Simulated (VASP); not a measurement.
# HfBe2 in VASP: notebook

HfBe2 is run at these levels: PBEsol; tasks: single point.

Everything below comes from runs of VASP 6.6.1. Logs are shortened: lines on timing, memory, paths and dates and some standing lists are left out, and cuts for length are marked.

## (1) The cell of the first run

The structure is monoclinic, space group Cm (No. 8). Conventional cell: a = 3.915 Å, b = 6.973 Å, c = 3.235 Å, α = 90.00°, β = 90.76°, γ = 90.00°. Within 3.5 Å of Hf (site symmetry m) lie 12 Be at 2.68 to 2.90 Å and 2 Hf at 3.23 Å. Be (site symmetry 1) has 3 Be at 2.24 to 2.39 Å and 6 Hf at 2.68 to 2.90 Å within 3.0 Å.

## (2) Single point, PBEsol (strained and its atoms moved)

INCAR reads:

```
SYSTEM = HfBe2
PREC     = Accurate       ! precision mode
ENCUT    = 520            ! plane-wave cutoff, eV
EDIFF    = 1E-7           ! SCF threshold, eV
ISMEAR   = 0              ! smearing method
SIGMA    = 0.1            ! smearing width, eV
LREAL    = .FALSE.        ! projectors in reciprocal space
LASPH    = .TRUE.         ! aspherical terms in the spheres
NELM     = 100            ! most SCF steps
ALGO     = Normal         ! electronic algorithm
ISIF     = 2              ! what is computed and relaxed
LWAVE    = .FALSE.        ! write WAVECAR
LCHARG   = .TRUE.         ! write CHGCAR
GGA      = PS             ! functional
LELF     = .TRUE.         ! ELF
LVHAR    = .TRUE.       
NBANDS   = 14             ! bands
```

KPOINTS reads:

```
Automatic mesh
0
G
  12 12 12
  0 0 0
```

POSCAR reads:

```
HfBe2
1.0
    3.9979187141      0.0480752569     -0.0129258946
   -1.9573249633      3.3901790523      0.0258399607
   -0.0108412570      0.0187661525      3.2347838452
Hf Be
1 2
Direct
    0.0000000000     -0.0149352736      0.0167066323
    0.3425329297      0.6787341066      0.4916466838
    0.6574670703      0.3362011670      0.4916466838
```

Potentials or basis: VASP PAW PBE potentials, release 64 (Hf_pv, Be).

The run is started by

```
$ cat potpaw_PBE.64/Hf_pv/POTCAR potpaw_PBE.64/Be/POTCAR > POTCAR
$ mpirun -np 1 vasp_std > vasp.out
```

OUTCAR:

```text
SYSTEM = HfBe2
   PREC = Accurate
   ENCUT = 520
   EDIFF = 1E-7
   ISMEAR = 0
   LREAL = .FALSE.
   LASPH = .TRUE.
   NELM = 100
   ISIF = 2
   GGA = PS

 ion  position               nearest neighbor table
   1  0.000  0.985  0.017-   2 2.68   3 2.68   3 2.76   2 2.76   3 2.81   2 2.81   2 2.84   3 2.84
                             2 2.85   3 2.85   3 2.90   2 2.90
   2  0.343  0.679  0.492-   3 2.24   3 2.24   1 2.68   1 2.76   1 2.81   1 2.84   1 2.85   1 2.90

   3  0.657  0.336  0.492-   2 2.24   2 2.24   1 2.68   1 2.76   1 2.81   1 2.84   1 2.85   1 2.90

  LATTYP: Found a base centered monoclinic cell.
 ALAT       =     3.9147289462
 B/A-ratio  =     1.7811373596
 C/A-ratio  =     0.8263296107
 COS(beta)  =    -0.0133001162

  Lattice vectors:

 A1 = (  -2.0405937508,  -3.4382543092,  -0.0129140661)
 A2 = (   3.9979187141,   0.0480752569,  -0.0129258946)
 A3 = (  -0.0108412570,   0.0187661525,   3.2347838452)

Analysis of symmetry for initial positions (statically):
=====================================================================
 Subroutine PRICEL returns:
 Original cell was already a primitive cell.

 Routine SETGRP: Setting up the symmetry group for a
 base centered monoclinic supercell.

 Subroutine GETGRP returns: Found  2 space group operations
 (whereof  2 operations were pure point group operations)
 out of a pool of  4 trial point group operations.

The static configuration has the point symmetry C_1h.

Analysis of symmetry for dynamics (positions and initial velocities):
=====================================================================
 Subroutine PRICEL returns:
 Original cell was already a primitive cell.

 Routine SETGRP: Setting up the symmetry group for a
 base centered monoclinic supercell.

 Subroutine GETGRP returns: Found  2 space group operations
 (whereof  2 operations were pure point group operations)
 out of a pool of  4 trial point group operations.

The dynamic configuration has the point symmetry C_1h.

 Subroutine INISYM returns: Found  2 space group operations
 (whereof  2 operations are pure point group operations),
 and found     1 'primitive' translations

----------------------------------------------------------------------------------------

                                     Primitive cell

  volume of cell :      44.1456

  direct lattice vectors                    reciprocal lattice vectors
     3.997918714  0.048075257 -0.012925895     0.248405546  0.143417311  0.000000506
    -1.957324963  3.390179052  0.025839961    -0.003528226  0.292945688 -0.001711309
[... 97 lines left out ...]
   PSTRESS=    0.0 pullay stress
   NELECT =      14.0000    total number of electrons
   NUPDOWN=      -1.0000    fix difference up-down
   EMIN   =  10.00;   EMAX   =-10.00  energy-range for DOS
   EFERMI =   0.00;   METHOD = LEGACY
   ISMEAR =     0;   SIGMA  =   0.10  broadening in eV -4-tet -1-fermi 0-gaus
   EFERMI_NEDOS =   21; number of points for ismear=-14 and -15
   IALGO  =     38    algorithm
   IMIX   =      4    mixing-type and parameters
     AMIX     =   0.40;   BMIX     =  1.00
     AMIX_MAG =   1.60;   BMIX_MAG =  1.00
  volume/ion in A,a.u.               =      14.72        99.30
  Fermi-wavevector in a.u.,A,eV,Ry     =   1.116405  2.109699 16.957754  1.246360
  Thomas-Fermi vector in A             =   2.253018
   LORBIT       =      0    0 simple, 1 ext, 2 COOP (PROOUT), +10 PAW based schemes
   GGA     = PS    functional components
   LHFCALC =     F    Hartree Fock is set to
   AEXX    =    0.0000 exact exchange contribution
   IVDW    =     0    specifies the selected vdW correction
   LEPSILON=     F    determine dielectric tensor
   LRPA    =     F    only Hartree local field effects (RPA)
 non-spin polarized calculation
 Gauss-broadening in eV      SIGMA  =   0.10
  energy-cutoff  :      520.00
  volume of cell :       44.15
 maximum number of plane-waves:      1208
 NGX is ok and might be reduce to    30
   NGX = 15   NGY = 15   NGZ = 13

 number of electron      13.9999999 magnetization

 Free energy of the ion-electron system (eV)
  ---------------------------------------------------
  ext. energy  EPLUGINS =         0.00000000
  ---------------------------------------------------
  free energy    TOTEN  =       -18.65061079 eV

  energy without entropy =      -18.64222082  energy(sigma->0) =      -18.64641581

 E-fermi :   3.7753     XC(G=0): -10.4998

 val. band max:        3.7753108752   @ k =   0.3333  -0.0833   0.4167
 cond. band min:       3.7767010309   @ k =   0.2500   0.0833   0.4167
 fundamental gap:      0.0013901558
 Fermi energy:         3.7753403048

 k-point     1 :       0.0000    0.0000    0.0000
  band No.  band energies     occupation
      1     -26.5732      2.00000
      2     -26.5711      2.00000
      3     -26.2832      2.00000
      4      -3.8996      2.00000
      5       2.7235      2.00000
      6       2.7817      2.00000
      7       3.3816      2.00000
      8       7.5639      0.00000
      9       7.7255      0.00000
     10       7.9449      0.00000
     11       8.2933      0.00000
     12       9.0025      0.00000
     13       9.0445      0.00000
     14      11.4057      0.00000
[... 377 lines left out ...]
      1     -26.6220      2.00000
      2     -26.6014      2.00000
      3     -26.2768      2.00000
      4      -1.6266      2.00000
      5       0.6148      2.00000
      6       1.1392      2.00000
      7       4.7897      0.00000
      8       5.7193      0.00000
      9       6.6531      0.00000
     10       6.7383      0.00000
     11       6.8996      0.00000
     12      12.3735      0.00000
     13      12.8663      0.00000
     14      13.0784      0.00000

 [... further k-points ...]
[... 5 lines left out ...]
  --------------------------------------------------------------------------------------
  -------------------------------------------------------------------------------------
  Total       -4.1212908     -3.5511378     -3.4012227     -0.4937514     -0.4257709      0.2458348
  in kB     -149.5741124   -128.8815348   -123.4406636    -17.9197314    -15.4525145      8.9220900
  external PRESSURE =    -133.9654369 kB  Pullay stress =       0.0000000 kB

 VOLUME and BASIS-vectors are now :
 -----------------------------------------------------------------------------
  energy-cutoff  :      520.00
  volume of cell :       44.15
      direct lattice vectors                 reciprocal lattice vectors
     3.997918714  0.048075257 -0.012925895     0.248405546  0.143417311  0.000000506
    -1.957324963  3.390179052  0.025839961    -0.003528226  0.292945688 -0.001711309
    -0.010841257  0.018766153  3.234783845     0.001020789 -0.001767014  0.309153339

 POSITION                                       TOTAL-FORCE (eV/Angst)
 -----------------------------------------------------------------------------------
     -1.92827      3.33986      0.07950        -0.285142      0.493880     -0.458279
      0.03559      2.32672      1.60348        -0.034239     -0.349021      0.229140
      1.96511      1.18062      1.59056         0.319381     -0.144859      0.229139
 -----------------------------------------------------------------------------------
    total drift:                                0.000004     -0.000009      0.000105

  FREE ENERGIE OF THE ION-ELECTRON SYSTEM (eV)
  ---------------------------------------------------
  free  energy   TOTEN  =       -18.6506107920 eV

  energy  without entropy=      -18.6422208203  energy(sigma->0) =      -18.64641581
```

OSZICAR:

```text
N       E                     dE             d eps       ncg     rms          rms(c)
DAV:   1     0.185203158121E+02    0.18520E+02   -0.68580E+03 13328   0.883E+02
DAV:   2    -0.191844075827E+02   -0.37705E+02   -0.35728E+02 17090   0.184E+02
DAV:   3    -0.204077655174E+02   -0.12234E+01   -0.12085E+01 18540   0.238E+01
DAV:   4    -0.204204816779E+02   -0.12716E-01   -0.12703E-01 15624   0.304E+00
DAV:   5    -0.204206551200E+02   -0.17344E-03   -0.17342E-03 18802   0.304E-01    0.423E+01
DAV:   6    -0.187911425710E+02    0.16295E+01   -0.23183E+00 16988   0.852E+00    0.306E+01
DAV:   7    -0.187025954347E+02    0.88547E-01   -0.10070E+00 17696   0.592E+00    0.682E+00
DAV:   8    -0.186522861289E+02    0.50309E-01   -0.22205E-01 15200   0.273E+00    0.691E-01
DAV:   9    -0.186507538890E+02    0.15322E-02   -0.14832E-02 16082   0.870E-01    0.337E-01
DAV:  10    -0.186506066179E+02    0.14727E-03   -0.62604E-04 17582   0.163E-01    0.246E-01
DAV:  11    -0.186506135409E+02   -0.69230E-05   -0.82122E-05 17030   0.560E-02    0.569E-02
DAV:  12    -0.186506106995E+02    0.28415E-05   -0.12949E-05 16144   0.219E-02    0.844E-03
DAV:  13    -0.186506108316E+02   -0.13212E-06   -0.67904E-07 17254   0.574E-03    0.597E-03
DAV:  14    -0.186506107920E+02    0.39617E-07   -0.70655E-08 10204   0.162E-03
   1 F= -.18650611E+02 E0= -.18646416E+02  d E =-.838997E-02
```

stdout:

```text
POSCAR found type information on POSCAR HfBe
 POSCAR found :  2 types and       3 ions
 scaLAPACK will be used
 -----------------------------------------------------------------------------
|                                                                             |
|                                                                             |
|     You enforced a specific xc type in the INCAR file but a different       |
|     I HOPE YOU KNOW WHAT YOU ARE DOING!                                     |
|                                                                             |
 -----------------------------------------------------------------------------

 LDA part: xc-table for (Slater+PW92), standard interpolation
 POSCAR, INCAR and KPOINTS ok, starting setup
 FFT: planning ... GRIDC
 FFT: planning ... GRID_SOFT
 FFT: planning ... GRID
 WAVECAR not read
 entering main loop
```

It took 2.3 min on 1 thread of AMD EPYC 9R45 (Zen 5), shared host; peak memory 0.38 GiB.

What came out:

- Free energy: -18.6506 eV
- Pressure: -13.4 GPa
- Largest force: 0.732 eV/Å
- Band gap on the k mesh: zero (bands 7 and 8 overlap by 2.58 eV)

Forces in eV/Å, atoms in the order of the input:
```
Hf  -0.285  0.494 -0.458
Be  -0.034 -0.349  0.229
Be   0.319 -0.145  0.229
```

Levels at points of the mesh, in eV from the Fermi level:
```tsv
k point	band 5	band 6	band 7	band 8	band 9	band 10
(0.00, 0.00, 0.00)	-1.05	-0.99	-0.39	3.79	3.95	4.17
(0.50, 0.00, 0.00)	-4.27	-0.96	0.14	1.59	2.95	2.99
(0.00, 0.50, 0.00)	-4.08	-1.01	-0.09	1.69	2.84	3.25
(0.00, 0.00, 0.50)	-3.89	0.09	0.37	1.42	1.56	2.65
(0.50, 0.00, 0.50)	-1.80	-1.59	-1.36	-0.94	3.73	3.78
(0.00, 0.50, 0.50)	-1.90	-1.70	-1.56	-0.69	3.68	4.01
```

Caveat: the cell differs from its parent crystal (strained and its atoms moved); the cell stands under tension; the PAW data sets were made with another functional, which shifts forces and pressure a little; spin-orbit coupling is left out, which moves the levels of the heavy elements.

[end of part 1 of 2]
